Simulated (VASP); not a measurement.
# Adsorption of H2Se on the (1 1 1) face of GaSb, part 5 of 7

Wanted: the adsorption energy and geometry of H2Se on the (1 1 1) face of GaSb. The molecule starts over a hollow site, tilted. The start is a cell from a database of measured crystal structures.

VASP 6.6.1, plane waves and PAW; the level of theory is named at each step.

So far. Step 4 (The free molecule): The run ended after 9 ionic steps, 0.052 eV below its first step, once the forces on the free atoms met EDIFFG = -0.03. Step 4 (The free molecule): Energy at zero smearing: -10.08564 eV.

The database entry behind the starting cell differs from later determinations by our own check (about 0.4 % long), so it need not match the best structure at ambient conditions.

## Step 6: Going on with the relaxation

Level of this step: PBE; plane waves and PAW (Sb, Ga, Se, H) (VASP).

The relaxation goes on from its last finished geometry.

Input file INCAR:

```
SYSTEM = Ga8Sb8H2Se
PREC = Normal
ENCUT = 300
EDIFF = 1E-05
NELM = 120
ISMEAR = 0
SIGMA = 0.05
LREAL = Auto
ALGO = Fast
GGA = PE
NBANDS = 55
LORBIT = 11
LWAVE = .FALSE.
LCHARG = .FALSE.
NCORE = 4
IBRION = 2
NSW = 70
ISIF = 2
EDIFFG = -0.05
POTIM = 0.25
MAXMIX = 40
IDIPOL = 3
LDIPOL = .TRUE.
DIPOL = 0.5 0.5 0.462
ISYM = 0
```

Input file POSCAR:

```
Ga8Sb8H2Se
1.0
    8.6521585746      0.0000000000      0.0000000000
   -4.3260792873      7.4929891232      0.0000000000
    0.0000000000      0.0000000000     24.1114861836
Sb Ga Se H
8 8 1 2
Selective dynamics
Direct
    0.5000000000      0.0000000000      0.3392574000  F F F
    0.5000000000      0.5000000000      0.3392574000  F F F
    0.0000000000      0.0000000000      0.3392574000  F F F
    0.0000000000      0.5000000000      0.3392574000  F F F
    0.6640547311      0.8436238120      0.4934716980  T T T
    0.6940464650      0.3390643133      0.4963190908  T T T
    0.1804821246      0.8293714320      0.4929443598  T T T
    0.1695226190      0.3379393620      0.4951655925  T T T
    0.1666666700      0.8333333300      0.3758813200  F F F
    0.1666666700      0.3333333300      0.3758813200  F F F
    0.6666666700      0.8333333300      0.3758813200  F F F
    0.6666666700      0.3333333300      0.3758813200  F F F
    0.3414973003      0.6650145846      0.5370645634  T T T
    0.3498500854      0.1728473608      0.5154825751  T T T
    0.8415584121      0.6823947317      0.5236038027  T T T
    0.8447075693      0.1635994069      0.5404939719  T T T
    0.9474452720      0.8250110822      0.6336345812  T T T
    0.7826841493      0.7975769897      0.6625666227  T T T
    0.9677698319      0.9904835245      0.6056431360  T T T
```

Input file KPOINTS:

```
Automatic mesh
0
Gamma
2 2 1
0 0 0
```

The projector-augmented-wave data sets are Sb, Ga, Se and H (PBE family, release 64).

On the command line:

```console
> mpirun -np 4 vasp_std
```

Output:

```text
[... set-up lines as in an earlier step ...]
 entering main loop
       N       E                     dE             d eps       ncg     rms          rms(c)
DAV:   1     0.340285678993E+03    0.34029E+03   -0.15046E+04   440   0.575E+02
DAV:   2    -0.201288371565E+02   -0.36041E+03   -0.34890E+03   632   0.134E+02
DAV:   3    -0.638037522107E+02   -0.43675E+02   -0.43146E+02   528   0.502E+01
DAV:   4    -0.653080821489E+02   -0.15043E+01   -0.15008E+01   568   0.114E+01
DAV:   5    -0.653622108884E+02   -0.54129E-01   -0.54112E-01   633   0.226E+00    0.114E+01
RMM:   6    -0.643956811542E+02    0.96653E+00   -0.19644E+00   440   0.244E+00    0.676E+00
RMM:   7    -0.644733877514E+02   -0.77707E-01   -0.13850E+00   440   0.212E+00    0.453E+00
RMM:   8    -0.635322521919E+02    0.94114E+00   -0.50946E-01   440   0.188E+00    0.679E-01
RMM:   9    -0.635142854856E+02    0.17967E-01   -0.11085E-01   450   0.837E-01    0.402E-01
RMM:  10    -0.635099403532E+02    0.43451E-02   -0.30742E-02   468   0.471E-01    0.181E-01
RMM:  11    -0.635089334165E+02    0.10069E-02   -0.76115E-03   463   0.220E-01    0.998E-02
RMM:  12    -0.635092758087E+02   -0.34239E-03   -0.41377E-03   447   0.146E-01    0.507E-02
RMM:  13    -0.635102111375E+02   -0.93533E-03   -0.12038E-03   487   0.764E-02    0.326E-02
RMM:  14    -0.635119172791E+02   -0.17061E-02   -0.59138E-04   440   0.595E-02    0.177E-02
RMM:  15    -0.635123490677E+02   -0.43179E-03   -0.14467E-04   412   0.285E-02    0.107E-02
RMM:  16    -0.635129629737E+02   -0.61391E-03   -0.84880E-05   374   0.222E-02    0.469E-03
RMM:  17    -0.635131112980E+02   -0.14832E-03   -0.21941E-05   323   0.108E-02    0.331E-03
RMM:  18    -0.635132673419E+02   -0.15604E-03   -0.13204E-05   315   0.752E-03    0.129E-03
RMM:  19    -0.635132918378E+02   -0.24496E-04   -0.31890E-06   263   0.413E-03    0.105E-03
RMM:  20    -0.635133147308E+02   -0.22893E-04   -0.28874E-06   234   0.354E-03    0.369E-04
RMM:  21    -0.635133182715E+02   -0.35407E-05   -0.43592E-07   182   0.237E-03
   1 F= -.63513318E+02 E0= -.63506117E+02  d E =-.635133E+02
 curvature:   0.00 expect dE= 0.000E+00 dE for cont linesearch  0.000E+00
 trial: gam= 0.00000 g(F)=  0.115E-02 g(S)=  0.000E+00 ort = 0.000E+00 (trialstep = 0.100E+01)
 search vector abs. value=  0.115E-02
 bond charge predicted
       N       E                     dE             d eps       ncg     rms          rms(c)
DAV:   1    -0.635143004670E+02   -0.98574E-03   -0.10548E-02   486   0.263E-01    0.434E-02
RMM:   2    -0.635143292807E+02   -0.28814E-04   -0.63330E-04   435   0.623E-02    0.141E-02
RMM:   3    -0.635143600824E+02   -0.30802E-04   -0.89866E-05   388   0.271E-02    0.969E-03
RMM:   4    -0.635143648423E+02   -0.47599E-05   -0.16786E-05   313   0.127E-02
   2 F= -.63514365E+02 E0= -.63507154E+02  d E =-.104657E-02
[... from here on, the cycles between the ionic steps are left out ...]
   3 F= -.63515888E+02 E0= -.63508652E+02  d E =-.256976E-02
   4 F= -.63516729E+02 E0= -.63509486E+02  d E =-.840512E-03
   5 F= -.63518210E+02 E0= -.63510940E+02  d E =-.232186E-02
   6 F= -.63518339E+02 E0= -.63511060E+02  d E =-.245068E-02
   7 F= -.63519100E+02 E0= -.63511799E+02  d E =-.761422E-03
   8 F= -.63520224E+02 E0= -.63512851E+02  d E =-.188560E-02
   9 F= -.63520919E+02 E0= -.63513510E+02  d E =-.694293E-03
  10 F= -.63522292E+02 E0= -.63514764E+02  d E =-.206808E-02
  11 F= -.63522461E+02 E0= -.63514656E+02  d E =-.223659E-02
  12 F= -.63522903E+02 E0= -.63515262E+02  d E =-.267892E-02
  13 F= -.63523626E+02 E0= -.63515929E+02  d E =-.722627E-03
  14 F= -.63525572E+02 E0= -.63517702E+02  d E =-.266895E-02
  15 F= -.63528547E+02 E0= -.63520320E+02  d E =-.564423E-02
  16 F= -.63530826E+02 E0= -.63521918E+02  d E =-.792230E-02
  17 F= -.63532446E+02 E0= -.63523408E+02  d E =-.162019E-02
  18 F= -.63536741E+02 E0= -.63527325E+02  d E =-.591505E-02
  19 F= -.63543287E+02 E0= -.63533483E+02  d E =-.124615E-01
  20 F= -.63546814E+02 E0= -.63537626E+02  d E =-.159886E-01
  21 F= -.63544809E+02 E0= -.63535087E+02  d E =-.139838E-01
  22 F= -.63551556E+02 E0= -.63542104E+02  d E =-.674621E-02
  23 F= -.63558580E+02 E0= -.63549875E+02  d E =-.137703E-01
  24 F= -.63556295E+02 E0= -.63549768E+02  d E =-.114858E-01
  25 F= -.63560385E+02 E0= -.63552561E+02  d E =-.155759E-01
  26 F= -.63569952E+02 E0= -.63562781E+02  d E =-.956686E-02
  27 F= -.63575811E+02 E0= -.63569542E+02  d E =-.154260E-01
  28 F= -.63576451E+02 E0= -.63570524E+02  d E =-.160655E-01
  29 F= -.63583011E+02 E0= -.63577166E+02  d E =-.656018E-02
  30 F= -.63589261E+02 E0= -.63583403E+02  d E =-.128105E-01
  31 F= -.63589737E+02 E0= -.63583843E+02  d E =-.132862E-01
  32 F= -.63596994E+02 E0= -.63590904E+02  d E =-.725699E-02
  33 F= -.63597576E+02 E0= -.63591397E+02  d E =-.783873E-02
  34 F= -.63605411E+02 E0= -.63598968E+02  d E =-.783541E-02
  35 F= -.63607437E+02 E0= -.63600738E+02  d E =-.986117E-02
  36 F= -.63613587E+02 E0= -.63606588E+02  d E =-.615031E-02
  37 F= -.63615223E+02 E0= -.63607949E+02  d E =-.778634E-02
  38 F= -.63620009E+02 E0= -.63612475E+02  d E =-.478630E-02
  39 F= -.63620689E+02 E0= -.63613012E+02  d E =-.546597E-02
  40 F= -.63624736E+02 E0= -.63616824E+02  d E =-.404654E-02
  41 F= -.63627261E+02 E0= -.63618934E+02  d E =-.657206E-02
  42 F= -.63631554E+02 E0= -.63623103E+02  d E =-.429314E-02
  43 F= -.63632150E+02 E0= -.63623641E+02  d E =-.488863E-02
  44 F= -.63636595E+02 E0= -.63628056E+02  d E =-.444487E-02
  45 F= -.63636887E+02 E0= -.63628340E+02  d E =-.473691E-02
  46 F= -.63641998E+02 E0= -.63633532E+02  d E =-.511139E-02
  47 F= -.63643565E+02 E0= -.63635169E+02  d E =-.667864E-02
  48 F= -.63647047E+02 E0= -.63638843E+02  d E =-.348120E-02
  49 F= -.63647217E+02 E0= -.63639048E+02  d E =-.365161E-02
  50 F= -.63649456E+02 E0= -.63641503E+02  d E =-.223861E-02
  51 F= -.63649608E+02 E0= -.63641728E+02  d E =-.239108E-02
  52 F= -.63651029E+02 E0= -.63643390E+02  d E =-.142086E-02
  53 F= -.63651050E+02 E0= -.63643440E+02  d E =-.144231E-02
  54 F= -.63652516E+02 E0= -.63645067E+02  d E =-.146535E-02
  55 F= -.63652659E+02 E0= -.63645265E+02  d E =-.160881E-02
  56 F= -.63653902E+02 E0= -.63646575E+02  d E =-.124295E-02
  57 F= -.63654007E+02 E0= -.63646693E+02  d E =-.134817E-02
  58 F= -.63655284E+02 E0= -.63648025E+02  d E =-.127625E-02
  59 F= -.63655432E+02 E0= -.63648192E+02  d E =-.142511E-02
  60 F= -.63656669E+02 E0= -.63649487E+02  d E =-.123702E-02
  61 F= -.63657288E+02 E0= -.63650152E+02  d E =-.185595E-02
  62 F= -.63657567E+02 E0= -.63650524E+02  d E =-.213489E-02
  63 F= -.63657596E+02 E0= -.63650519E+02  d E =-.216329E-02
  64 F= -.63658426E+02 E0= -.63651411E+02  d E =-.830117E-03
 trial-energy change:   -0.000830  1 .order   -0.000823   -0.001077   -0.000569
 step:   3.1948(harm=  3.1948)  dis= 0.01367  next Energy=   -63.658736 (dE=-0.114E-02)
 bond charge predicted
       N       E                     dE             d eps       ncg     rms          rms(c)
DAV:   1    -0.636585181650E+02   -0.97045E-04   -0.11034E-01   454   0.949E-01    0.102E-01
RMM:   2    -0.636588705030E+02   -0.35234E-03   -0.47664E-03   440   0.192E-01    0.104E-02
RMM:   3    -0.636589538512E+02   -0.83348E-04   -0.60711E-04   447   0.755E-02    0.108E-02
RMM:   4    -0.636589741723E+02   -0.20321E-04   -0.10836E-04   387   0.324E-02    0.157E-02
RMM:   5    -0.636589759039E+02   -0.17316E-05   -0.20617E-05   315   0.150E-02
  65 F= -.63658976E+02 E0= -.63652029E+02  d E =-.138016E-02
 curvature: -14.34 expect dE=-0.444E-02 dE for cont linesearch -0.416E-04
 trial: gam= 0.21565 g(F)=  0.310E-03 g(S)=  0.000E+00 ort = 0.136E-03 (trialstep = 0.185E+01)
 search vector abs. value=  0.667E-03
 reached required accuracy - stopping structural energy minimisation
```

It took 6.3 min on 4 MPI ranks of Intel Xeon 6975P-C (Granite Rapids), shared host; peak memory 1 GiB.

From OUTCAR (step 6):

```text
   NELECT =      72.0000    total number of electrons

 dipolmoment           0.000000      0.000000     -0.530027 electrons x Angstroem

 E-fermi :  -1.8816

 k-point     1 :       0.0000    0.0000    0.0000
  band No.  band energies     occupation
    ...
     31      -2.6462      2.00000
     32      -2.4951      2.00000
     33      -2.3736      2.00000
     34      -2.3129      2.00000
     35      -1.8640      0.61840
     36      -1.7508      0.00021
     37      -1.7432      0.00009
     38      -1.2048      0.00000
     39      -0.8634      0.00000
     40      -0.7844      0.00000
    ...

  Total        2.4308135      1.8948122      0.7982184      0.6987257     -0.0767111     -0.4332167
  in kB        2.4914873      1.9421072      0.8181422      0.7161661     -0.0786258     -0.4440299
  external PRESSURE =       1.7505789 kB  Pullay stress =       0.0000000 kB

 POSITION                                       TOTAL-FORCE (eV/Angst)
 -----------------------------------------------------------------------------------
      4.32608      0.00000      8.18000        -0.026635      0.012995     -0.505635
      2.16304      3.74649      8.18000         0.071352     -0.033182     -0.343282
      0.00000      0.00000      8.18000         0.055690      0.014503     -0.500399
     -2.16304      3.74649      8.18000         0.063251      0.021286     -0.475757
      2.19966      6.36062     11.81606        -0.004078     -0.010899     -0.024413
      4.65209      2.41017     11.97573        -0.034587     -0.011000     -0.002072
     -2.05740      6.20282     11.86333        -0.015262      0.005052      0.022263
     -0.01330      2.32557     11.93369        -0.040801      0.007490      0.011023
     -2.16304      6.24416      9.06306         0.033558      0.018265      0.427158
      0.00000      2.49766      9.06306        -0.037877     -0.027613      0.497145
      2.16304      6.24416      9.06306        -0.081289      0.045878      0.378617
      4.32608      2.49766      9.06306         0.001814     -0.040327      0.579877
      0.14543      4.88059     12.46108         0.012746      0.013588     -0.030192
      2.33952      1.28020     12.44744         0.019754      0.005841     -0.005327
      4.33179      4.98824     12.59223        -0.012819      0.024920      0.004710
      6.62547      1.13193     13.44409         0.027721     -0.025534     -0.007392
      4.36451      5.90679     15.18534        -0.007992     -0.025602      0.013225
      3.11737      5.29729     15.73539         0.005951      0.027604     -0.031094
      3.52673      7.15438     14.72636        -0.030496     -0.023264     -0.008453
 -----------------------------------------------------------------------------------
    total drift:                               -0.003342     -0.039858     -0.072253

  FREE ENERGIE OF THE ION-ELECTRON SYSTEM (eV)
  ---------------------------------------------------
  free  energy   TOTEN  =       -63.6589759039 eV

  energy  without entropy=      -63.6450824301  energy(sigma->0) =      -63.65202917

 vacuum level on the upper side and lower side of the slab         1.757         3.282

[... 6 parts as in an earlier step ...]

[... 7 further parts left out ...]
```

CONTCAR:

```
Ga8Sb8H2Se
   1.00000000000000
     8.6521585745999996    0.0000000000000000    0.0000000000000000
    -4.3260792872999998    7.4929891232000001    0.0000000000000000
     0.0000000000000000    0.0000000000000000   24.1114861836000003
  Sb              Ga              Se              H
     8     8     1     2
Selective dynamics
Direct
     0.5000000000000000    0.0000000000000000    0.3392574000000010   F   F   F
     0.5000000000000000    0.5000000000000000    0.3392574000000010   F   F   F
     0.0000000000000000    0.0000000000000000    0.3392574000000010   F   F   F
     0.0000000000000000    0.5000000000000000    0.3392574000000010   F   F   F
     0.6786706768344812    0.8488758414070992    0.4900591951588358   T   T   T
     0.6985086667273269    0.3216572698942686    0.4966815523783842   T   T   T
     0.1761185579422012    0.8278167467250325    0.4920198755556913   T   T   T
     0.1536460475319295    0.3103664197379606    0.4949378151473036   T   T   T
     0.1666666699999979    0.8333333300000021    0.3758813199999977   F   F   F
     0.1666666699999979    0.3333333300000021    0.3758813199999977   F   F   F
     0.6666666699999979    0.8333333300000021    0.3758813199999977   F   F   F
     0.6666666699999979    0.3333333300000021    0.3758813199999977   F   F   F
     0.3424852391741208    0.6513541639327259    0.5168110959642940   T   T   T
     0.3558237089689562    0.1708535226999175    0.5162451819403222   T   T   T
     0.8335207843127075    0.6657206014542857    0.5222501231341173   T   T   T
     0.8412914469574198    0.1510654083478876    0.5575804941951178   T   T   T
     0.8985957341317494    0.7883083280224258    0.6297969234531877   T   T   T
     0.7137827371649081    0.7069655553421320    0.6526096175572791   T   T   T
     0.8850179556013844    0.9548093315483299    0.6107613350635588   T   T   T
```

Relaxation path (22 of 65):

```
step  energy less that of the first step (eV)  largest force (eV/Å)
   1                                   0.0000                0.1197
   4                                  -0.0034                0.1106
   7                                  -0.0058                0.0567
  10                                  -0.0090                0.1025
  13                                  -0.0103                0.1576
  16                                  -0.0175                0.1407
  19                                  -0.0300                0.1923
  22                                  -0.0382                0.1923
  25                                  -0.0471                0.3398
  28                                  -0.0631                0.1787
  31                                  -0.0764                0.2609
  35                                  -0.0941                0.2087
  38                                  -0.1067                0.1212
  41                                  -0.1139                0.1546
  44                                  -0.1233                0.1119
  47                                  -0.1302                0.1614
  50                                  -0.1361                0.0837
  53                                  -0.1377                0.0913
  56                                  -0.1406                0.0834
  59                                  -0.1421                0.1020
  62                                  -0.1442                0.1085
  65                                  -0.1457                0.0429
```

The atoms that moved most (Å):

```
atom      dx      dy      dz  length
 H18  -0.204  -0.679  -0.240   0.749
 H19  -0.562  -0.267   0.123   0.634
Ga13   0.068  -0.102  -0.488   0.504
Ga16   0.025  -0.094   0.412   0.423
Se17  -0.264  -0.275  -0.093   0.392
 Sb8  -0.018  -0.207  -0.005   0.207
 Sb6   0.114  -0.130   0.009   0.173
 Sb5   0.104   0.039  -0.082   0.138
```

Final coordinates:

```
Sb Ga Se H
1.0
     8.65216    0.00000    0.00000
    -4.32608    7.49299    0.00000
     0.00000    0.00000   24.11149
Sb Ga Se H
8 8 1 2
Direct
  0.50000 0.00000 0.33926
  0.50000 0.50000 0.33926
  0.00000 0.00000 0.33926
  0.00000 0.50000 0.33926
  0.67867 0.84888 0.49006
  0.69851 0.32166 0.49668
  0.17612 0.82782 0.49202
  0.15365 0.31037 0.49494
  0.16667 0.83333 0.37588
  0.16667 0.33333 0.37588
  0.66667 0.83333 0.37588
  0.66667 0.33333 0.37588
  0.34249 0.65135 0.51681
  0.35582 0.17085 0.51625
  0.83352 0.66572 0.52225
  0.84129 0.15107 0.55758
  0.89860 0.78831 0.62980
  0.71378 0.70697 0.65261
  0.88502 0.95481 0.61076
```

This step gave:

- electronic cycles: 419
- electrons: 72
- free energy (TOTEN): -63.6590 eV
- energy at zero smearing: -63.6520 eV
- Fermi energy: -1.882 eV
- metallic: yes
- dipole moment: 0, 0, -0.5300 e·Å

The run ended after 65 ionic steps, 0.146 eV below its first step, once the forces on the free atoms met EDIFFG = -0.05.

[end of part 5 of 7]

[Lines on the potential files, build, host, timing and source positions are cut from VASP's logs without a mark.]

[Logs are printed without paths, hosts, clocks, repeated set-up lines and the standing remarks that a program may print on its own settings, such as how far it seeks lower states.]

[Hosts, paths, dates, database ids (printed as entryN), source tags and the programs' standing remarks are cut or masked in the printed files.]

[Runs that stopped without an error message from VASP are left out.]

[In band tables of VASP the shares of atoms and orbitals are scaled to a sum of 1 inside the atoms' spheres.]

[VASP counts the dipole in electrons times Å, so a positive number points the physical dipole along −c.]
